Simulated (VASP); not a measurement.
# RbAsO3 (Pm-3m) in VASP: a series of runs

Runs on RbAsO3. Level: PBEsol. Tasks: single point.

All numbers are computed with VASP 6.6.1; they aren't measurements. Logs are shortened: lines on timing, memory, paths and dates and some standing lists are left out, and cuts for length are marked.

## (1) The cell of the first run

The structure is cubic, space group Pm-3m (No. 221). The conventional cell has a = 3.715 Å, b = 3.715 Å, c = 3.715 Å, α = 90.00°, β = 90.00°, γ = 90.00°. Within 3.5 Å of Rb (site symmetry m-3m) lie 12 O at 2.63 Å and 8 As at 3.22 Å. As (site symmetry m-3m) has 6 O at 1.86 Å within 2.5 Å. Within 2.5 Å of O (site symmetry 4/mmm) lie 2 As at 1.86 Å.

## (2) Single point, PBEsol

Input file INCAR:

```
SYSTEM = RbAsO3
PREC     = Accurate       ! precision mode
ENCUT    = 700            ! plane-wave cutoff, eV
EDIFF    = 1E-6           ! SCF threshold, eV
ISMEAR   = -1             ! smearing method
SIGMA    = 0.05           ! smearing width, eV
LREAL    = .FALSE.        ! projectors in reciprocal space
LASPH    = .TRUE.         ! aspherical terms in the spheres
NELM     = 120            ! most SCF steps
ALGO     = Normal         ! electronic algorithm
ISIF     = 2              ! what is computed and relaxed
LWAVE    = .FALSE.        ! write WAVECAR
LCHARG   = .FALSE.        ! write CHGCAR
GGA      = PS             ! functional
NBANDS   = 29             ! bands
GGA_COMPAT= .FALSE.
```

Input file KPOINTS:

```
regular mesh
0
G
  6 6 6
  0 0 0
```

Input file POSCAR:

```
RbAsO3
1.0
    3.7154553105      0.0000000000      0.0000000000
    0.0000000000      3.7154553105      0.0000000000
    0.0000000000      0.0000000000      3.7154553105
Rb As O
1 1 3
Direct
    0.0000000000      0.0000000000      0.0000000000
    0.5000000000      0.5000000000      0.5000000000
    0.5000000000      0.5000000000      0.0000000000
    0.5000000000      0.0000000000      0.5000000000
    0.0000000000      0.5000000000      0.5000000000
```

Potentials or basis: VASP PAW PBE potentials, release 64 (Rb_sv, As_d, O).

Launch:

```sh
cat potpaw_PBE.64/Rb_sv/POTCAR potpaw_PBE.64/As_d/POTCAR potpaw_PBE.64/O/POTCAR > POTCAR
mpirun -np 1 vasp_std > vasp.out
```

OUTCAR:

```text
SYSTEM = RbAsO3
   PREC = Accurate
   ENCUT = 700
   EDIFF = 1E-6
   ISMEAR = -1
   LREAL = .FALSE.
   LASPH = .TRUE.
   NELM = 120
   ISIF = 2
   GGA = PS

 ion  position               nearest neighbor table
   1  0.000  0.000  0.000-   3 2.63   4 2.63   5 2.63   4 2.63   5 2.63   3 2.63   5 2.63   5 2.63
                             3 2.63   4 2.63   4 2.63   3 2.63   2 3.22   2 3.22   2 3.22   2 3.22
   2  0.500  0.500  0.500-   3 1.86   4 1.86   5 1.86   3 1.86   4 1.86   5 1.86   1 3.22   1 3.22
                             1 3.22   1 3.22   1 3.22   1 3.22   1 3.22   1 3.22
   3  0.500  0.500  0.000-   2 1.86   2 1.86   1 2.63   1 2.63   1 2.63   1 2.63
   4  0.500  0.000  0.500-   2 1.86   2 1.86   1 2.63   1 2.63   1 2.63   1 2.63
   5  0.000  0.500  0.500-   2 1.86   2 1.86   1 2.63   1 2.63   1 2.63   1 2.63

  LATTYP: Found a simple cubic cell.
 ALAT       =     3.7154553105

  Lattice vectors:

 A1 = (   3.7154553105,   0.0000000000,   0.0000000000)
 A2 = (   0.0000000000,   3.7154553105,   0.0000000000)
 A3 = (   0.0000000000,   0.0000000000,   3.7154553105)

Analysis of symmetry for initial positions (statically):
=====================================================================
 Subroutine PRICEL returns:
 Original cell was already a primitive cell.

 Routine SETGRP: Setting up the symmetry group for a
 simple cubic supercell.

 Subroutine GETGRP returns: Found 48 space group operations
 (whereof 48 operations were pure point group operations)
 out of a pool of 48 trial point group operations.

The static configuration has the point symmetry O_h .

Analysis of symmetry for dynamics (positions and initial velocities):
=====================================================================
 Subroutine PRICEL returns:
 Original cell was already a primitive cell.

 Routine SETGRP: Setting up the symmetry group for a
 simple cubic supercell.

 Subroutine GETGRP returns: Found 48 space group operations
 (whereof 48 operations were pure point group operations)
 out of a pool of 48 trial point group operations.

The dynamic configuration has the point symmetry O_h .

 Subroutine INISYM returns: Found 48 space group operations
 (whereof 48 operations are pure point group operations),
 and found     1 'primitive' translations

----------------------------------------------------------------------------------------

                                     Primitive cell

  volume of cell :      51.2904

  direct lattice vectors                    reciprocal lattice vectors
     3.715455310  0.000000000  0.000000000     0.269146017  0.000000000  0.000000000
     0.000000000  3.715455310  0.000000000     0.000000000  0.269146017  0.000000000
     0.000000000  0.000000000  3.715455310     0.000000000  0.000000000  0.269146017

  length of vectors
     3.715455310  3.715455310  3.715455310     0.269146017  0.269146017  0.269146017

  position of ions in fractional coordinates (direct lattice)
     0.000000000  0.000000000  0.000000000
     0.500000000  0.500000000  0.500000000
     0.500000000  0.500000000  0.000000000
     0.500000000  0.000000000  0.500000000
     0.000000000  0.500000000  0.500000000

  ion indices of the primitive-cell ions
   primitive index   ion index
                 1           1
                 2           2
                 3           3
                 4           4
                 5           5

----------------------------------------------------------------------------------------

 KPOINTS: regular mesh

Automatic generation of k-mesh.
 Grid dimensions read from file:
 generate k-points for:    6    6    6

 Generating k-lattice:

  Cartesian coordinates                     Fractional coordinates (reciprocal lattice)
     0.044857670  0.000000000  0.000000000     0.166666667  0.000000000  0.000000000
     0.000000000  0.044857670  0.000000000     0.000000000  0.166666667  0.000000000
     0.000000000  0.000000000  0.044857670     0.000000000  0.000000000  0.166666667

  Length of vectors
     0.044857670  0.044857670  0.044857670

  Shift w.r.t. Gamma in fractional coordinates (k-lattice)
     0.000000000  0.000000000  0.000000000

 Subroutine IBZKPT returns following result:
 ===========================================

 Found     20 irreducible k-points:

 Following reciprocal coordinates:
            Coordinates               Weight
  0.000000  0.000000  0.000000      1.000000
  0.166667  0.000000  0.000000      6.000000
  0.333333  0.000000  0.000000      6.000000
  0.500000  0.000000  0.000000      3.000000
  0.166667  0.166667  0.000000     12.000000
  0.333333  0.166667  0.000000     24.000000
[... 12 lines left out ...]
  0.500000  0.500000  0.333333      6.000000
  0.500000  0.500000  0.500000      1.000000
   k-points           NKPTS =     20   k-points in BZ     NKDIM =     20   number of bands    NBANDS=     29
   number of dos      NEDOS =    301   number of ions     NIONS =      5
   total plane-waves  NPLWV =  32768
   dimension x,y,z NGX =    32 NGY =   32 NGZ =   32
   dimension x,y,z NGXF=    64 NGYF=   64 NGZF=   64
   ions per type =               1   1   3
   NGX,Y,Z   is equivalent  to a cutoff of  14.32, 14.32, 14.32 a.u.
   NGXF,Y,Z  is equivalent  to a cutoff of  28.64, 28.64, 28.64 a.u.
 SYSTEM =  RbAsO3
   PREC   = accura    normal or accurate (medium, high low for compatibility)
   ISTART =      0    job   : 0-new  1-cont  2-samecut
   ICHARG =      2    charge: 1-file 2-atom 10-const
   ISPIN  =      1    spin polarized calculation?
   LNONCOLLINEAR =      F non collinear calculations
   LSORBIT =      F    spin-orbit coupling
   LASPH  =      T    aspherical Exc in radial PAW
   ENCUT  =  700.0 eV  51.45 Ry    7.17 a.u.   8.02  8.02  8.02*2*pi/ulx,y,z
   NELM   =    120;   NELMIN=  2; NELMDL= -5     # of ELM steps
   EDIFF  = 0.1E-05   stopping-criterion for ELM
   LREAL  =      F    real-space projection
   EDIFFG = 0.1E-04   stopping-criterion for IOM
   NSW    =      0    number of steps for IOM
   IBRION =     -1    ionic relax: 0-MD 1-quasi-New 2-CG
   NFREE  =      0    steps in history (QN), initial steepest desc. (CG)
   ISIF   =      2    stress and relaxation
   ISYM   =      2    0-nonsym 1-usesym 2-fastsym
   POTIM  = 0.5000    time-step for ionic-motion
   TEBEG  =    0.0;   TEEND  =   0.0 temperature during run
   PSTRESS=    0.0 pullay stress
   NELECT =      42.0000    total number of electrons
   NUPDOWN=      -1.0000    fix difference up-down
   EMIN   =  10.00;   EMAX   =-10.00  energy-range for DOS
   EFERMI =   0.00;   METHOD = LEGACY
   ISMEAR =    -1;   SIGMA  =   0.05  broadening in eV -4-tet -1-fermi 0-gaus
   EFERMI_NEDOS =   21; number of points for ismear=-14 and -15
   IALGO  =     38    algorithm
   IMIX   =      4    mixing-type and parameters
     AMIX     =   0.40;   BMIX     =  1.00
     AMIX_MAG =   1.60;   BMIX_MAG =  1.00
  volume/ion in A,a.u.               =      10.26        69.22
  Fermi-wavevector in a.u.,A,eV,Ry     =   1.531602  2.894308 31.916605  2.345804
  Thomas-Fermi vector in A             =   2.638924
   LORBIT       =      0    0 simple, 1 ext, 2 COOP (PROOUT), +10 PAW based schemes
   GGA     = PS    functional components
   LHFCALC =     F    Hartree Fock is set to
   AEXX    =    0.0000 exact exchange contribution
   IVDW    =     0    specifies the selected vdW correction
   LEPSILON=     F    determine dielectric tensor
   LRPA    =     F    only Hartree local field effects (RPA)
 non-spin polarized calculation
  energy-cutoff  :      700.00
  volume of cell :       51.29
 maximum number of plane-waves:      2178
   NGX = 17   NGY = 17   NGZ = 17

 number of electron      42.0000021 magnetization

 Free energy of the ion-electron system (eV)
  ---------------------------------------------------
  ext. energy  EPLUGINS =         0.00000000
  ---------------------------------------------------
  free energy    TOTEN  =       -26.79222041 eV

  energy without entropy =      -26.78143070  energy(sigma->0) =      -26.78682555

 E-fermi :   3.4422     XC(G=0): -12.4726

 val. band max:        3.4409438513   @ k =   0.5000   0.5000   0.0000
 cond. band min:       3.4524506742   @ k =   0.1667   0.1667   0.0000
 fundamental gap:      0.0115068229
 Fermi energy:         3.4421894120

 k-point     1 :       0.0000    0.0000    0.0000
  band No.  band energies     occupation
      1     -33.4300      2.00000
      2     -33.4300      2.00000
      3     -33.3459      2.00000
      4     -33.3459      2.00000
      5     -33.3459      2.00000
      6     -20.0729      2.00000
[... 21 lines left out ...]
     28      13.8030      0.00000
     29      16.9161      0.00000

 k-point     2 :       0.1667    0.0000    0.0000
  band No.  band energies     occupation
      1     -33.4299      2.00000
      2     -33.4269      2.00000
      3     -33.3464      2.00000
      4     -33.3464      2.00000
      5     -33.3459      2.00000
      6     -19.9632      2.00000
[... 21 lines left out ...]
     28      14.4526      0.00000
     29      15.8435      0.00000

 k-point     3 :       0.3333    0.0000    0.0000
  band No.  band energies     occupation
      1     -33.4299      2.00000
      2     -33.4208      2.00000
      3     -33.3473      2.00000
      4     -33.3473      2.00000
      5     -33.3459      2.00000
      6     -19.7137      2.00000
[... 21 lines left out ...]
     28      14.8027      0.00000
     29      16.2437      0.00000

 k-point     4 :       0.5000    0.0000    0.0000
  band No.  band energies     occupation
      1     -33.4298      2.00000
      2     -33.4178      2.00000
      3     -33.3477      2.00000
      4     -33.3477      2.00000
      5     -33.3459      2.00000
      6     -19.5684      2.00000
[... 469 lines left out ...]
     28      16.3045      0.00000
     29      16.6137      0.00000

 k-point    19 :       0.5000    0.5000    0.3333
  band No.  band energies     occupation
      1     -33.4145      2.00000
      2     -33.4114      2.00000
      3     -33.3496      2.00000
      4     -33.3491      2.00000
      5     -33.3491      2.00000
      6     -19.2769      2.00000
[... 21 lines left out ...]
     28      15.8892      0.00000
     29      17.1769      0.00000

 k-point    20 :       0.5000    0.5000    0.5000
  band No.  band energies     occupation
      1     -33.4114      2.00000
      2     -33.4114      2.00000
      3     -33.3496      2.00000
      4     -33.3496      2.00000
      5     -33.3496      2.00000
      6     -19.2505      2.00000
[... 21 lines left out ...]
     28      15.6490      0.00000
     29      17.8923      0.00000

------------------------ aborting loop because EDIFF is reached ----------------------------------------

  FORCE on cell =-STRESS in cart. coord.  units (eV):
  Direction    XX          YY          ZZ          XY          YZ          ZX
  --------------------------------------------------------------------------------------
  -------------------------------------------------------------------------------------
  Total        6.4616409      6.4616409      6.4616409     -0.0000000     -0.0000000     -0.0000000
  in kB      201.8446645    201.8446645    201.8446645     -0.0000000     -0.0000000     -0.0000000
  external PRESSURE =     201.8446645 kB  Pullay stress =       0.0000000 kB

 VOLUME and BASIS-vectors are now :
 -----------------------------------------------------------------------------
  energy-cutoff  :      700.00
  volume of cell :       51.29
      direct lattice vectors                 reciprocal lattice vectors
     3.715455310  0.000000000  0.000000000     0.269146017  0.000000000  0.000000000
     0.000000000  3.715455310  0.000000000     0.000000000  0.269146017  0.000000000
     0.000000000  0.000000000  3.715455310     0.000000000  0.000000000  0.269146017

 POSITION                                       TOTAL-FORCE (eV/Angst)
 -----------------------------------------------------------------------------------
      0.00000      0.00000      0.00000         0.000000      0.000000      0.000000
      1.85773      1.85773      1.85773         0.000000      0.000000      0.000000
      1.85773      1.85773      0.00000         0.000000      0.000000      0.000000
      1.85773      0.00000      1.85773         0.000000      0.000000      0.000000
      0.00000      1.85773      1.85773         0.000000      0.000000      0.000000
 -----------------------------------------------------------------------------------
    total drift:                                0.000000     -0.000000     -0.000000

  FREE ENERGIE OF THE ION-ELECTRON SYSTEM (eV)
  ---------------------------------------------------
  free  energy   TOTEN  =       -26.7922204083 eV

  energy  without entropy=      -26.7814307010  energy(sigma->0) =      -26.78682555
```

Wall time 33 s (1 thread of Intel Xeon Platinum 8124M at 3.00GHz (Skylake/Cascade Lake), shared host); peak memory 0.2 GiB.

Results:

```yaml
Free_energy: -26.7922 eV
Pressure: 20.2 GPa
Band_gap_on_the_k_mesh: zero (bands 21 and 22 overlap by 0.40 eV)
```

Levels at points of the mesh, in eV from the Fermi level:
```csv
k point,band 17,band 18,band 19,band 20,band 21,band 22,band 23,band 24,band 25,band 26
"(0.00, 0.00, 0.00)",-1.33,-1.33,-1.33,-0.33,-0.33,-0.33,8.17,8.17,9.88,9.88
"(0.50, 0.00, 0.00)",-2.08,-1.46,-1.46,-1.29,-1.29,2.81,8.21,10.41,11.08,11.65
"(0.50, 0.50, 0.00)",-2.41,-2.41,-1.14,-1.14,0.00,5.54,6.85,6.85,10.88,11.70
"(0.50, 0.50, 0.50)",-1.47,-1.47,0.07,0.07,0.07,5.22,5.22,5.22,8.14,12.21
```

Caveat: the cell stands under pressure; the PAW data sets were made with another functional, which shifts forces and pressure a little.

## (3) Single point, PBEsol

This run uses another cell than the first one, of 10.83 Å³/atom.

Input file INCAR:

```
SYSTEM = RbAsO3
  PREC = Accurate
  ENCUT = 700
  EDIFF = 1E-6
  ISMEAR = -1
  SIGMA = 0.05
  LREAL = .FALSE.
  LASPH = .TRUE.
  NELM = 120
  ALGO = Normal
  ISIF = 2
  LWAVE = .FALSE.
  LCHARG = .TRUE.
  GGA = PS
  LELF = .TRUE.
  LVHAR = .TRUE.
  NBANDS = 29
  GGA_COMPAT = .FALSE.
```

KPOINTS is that of step 2.

Edit POSCAR of step 2 so:

```diff
@@ -2,5 +2,5 @@
 1.0
-    3.7154553105      0.0000000000      0.0000000000
-    0.0000000000      3.7154553105      0.0000000000
-    0.0000000000      0.0000000000      3.7154553105
+    3.7836402191      0.0000000000      0.0000000000
+    0.0000000000      3.7836402191      0.0000000000
+    0.0000000000      0.0000000000      3.7836402191
 Rb As O
```

Potentials or basis: VASP PAW PBE potentials, release 64 (Rb_sv, As_d, O).

Launch:

```sh
cat potpaw_PBE.64/Rb_sv/POTCAR potpaw_PBE.64/As_d/POTCAR potpaw_PBE.64/O/POTCAR > POTCAR
mpirun -np 1 vasp_std > vasp.out
```

Run time: 61 s. Hardware: 1 thread of Intel Xeon Platinum 8259CL at 2.50GHz (Skylake/Cascade Lake), shared host; peak memory 0.22 GiB.

It converged, with:

```yaml
Free_energy: -27.0677 eV
Pressure: 10.2 GPa
Band_gap_on_the_k_mesh: zero (bands 21 and 22 overlap by 0.45 eV)
```

Levels at points of the mesh, in eV from the Fermi level:
```
           k point  band 18  band 19  band 20  band 21  band 22  band 23  band 24  band 25
(0.00, 0.00, 0.00)    -1.13    -1.13    -0.30    -0.30    -0.30     8.26     8.26     9.93
(0.50, 0.00, 0.00)    -1.26    -1.26    -1.18    -1.18     2.38     7.69    10.33    10.87
(0.50, 0.50, 0.00)    -2.13    -1.10    -1.10     0.09     4.96     6.43     6.43    10.46
(0.50, 0.50, 0.50)    -1.48     0.15     0.15     0.15     4.90     4.90     4.90     7.39
```

Caveat: the cell stands under pressure; the PAW data sets were made with another functional, which shifts forces and pressure a little.

The gap in the log of VASP goes by the Fermi energy; the results here count the filled bands.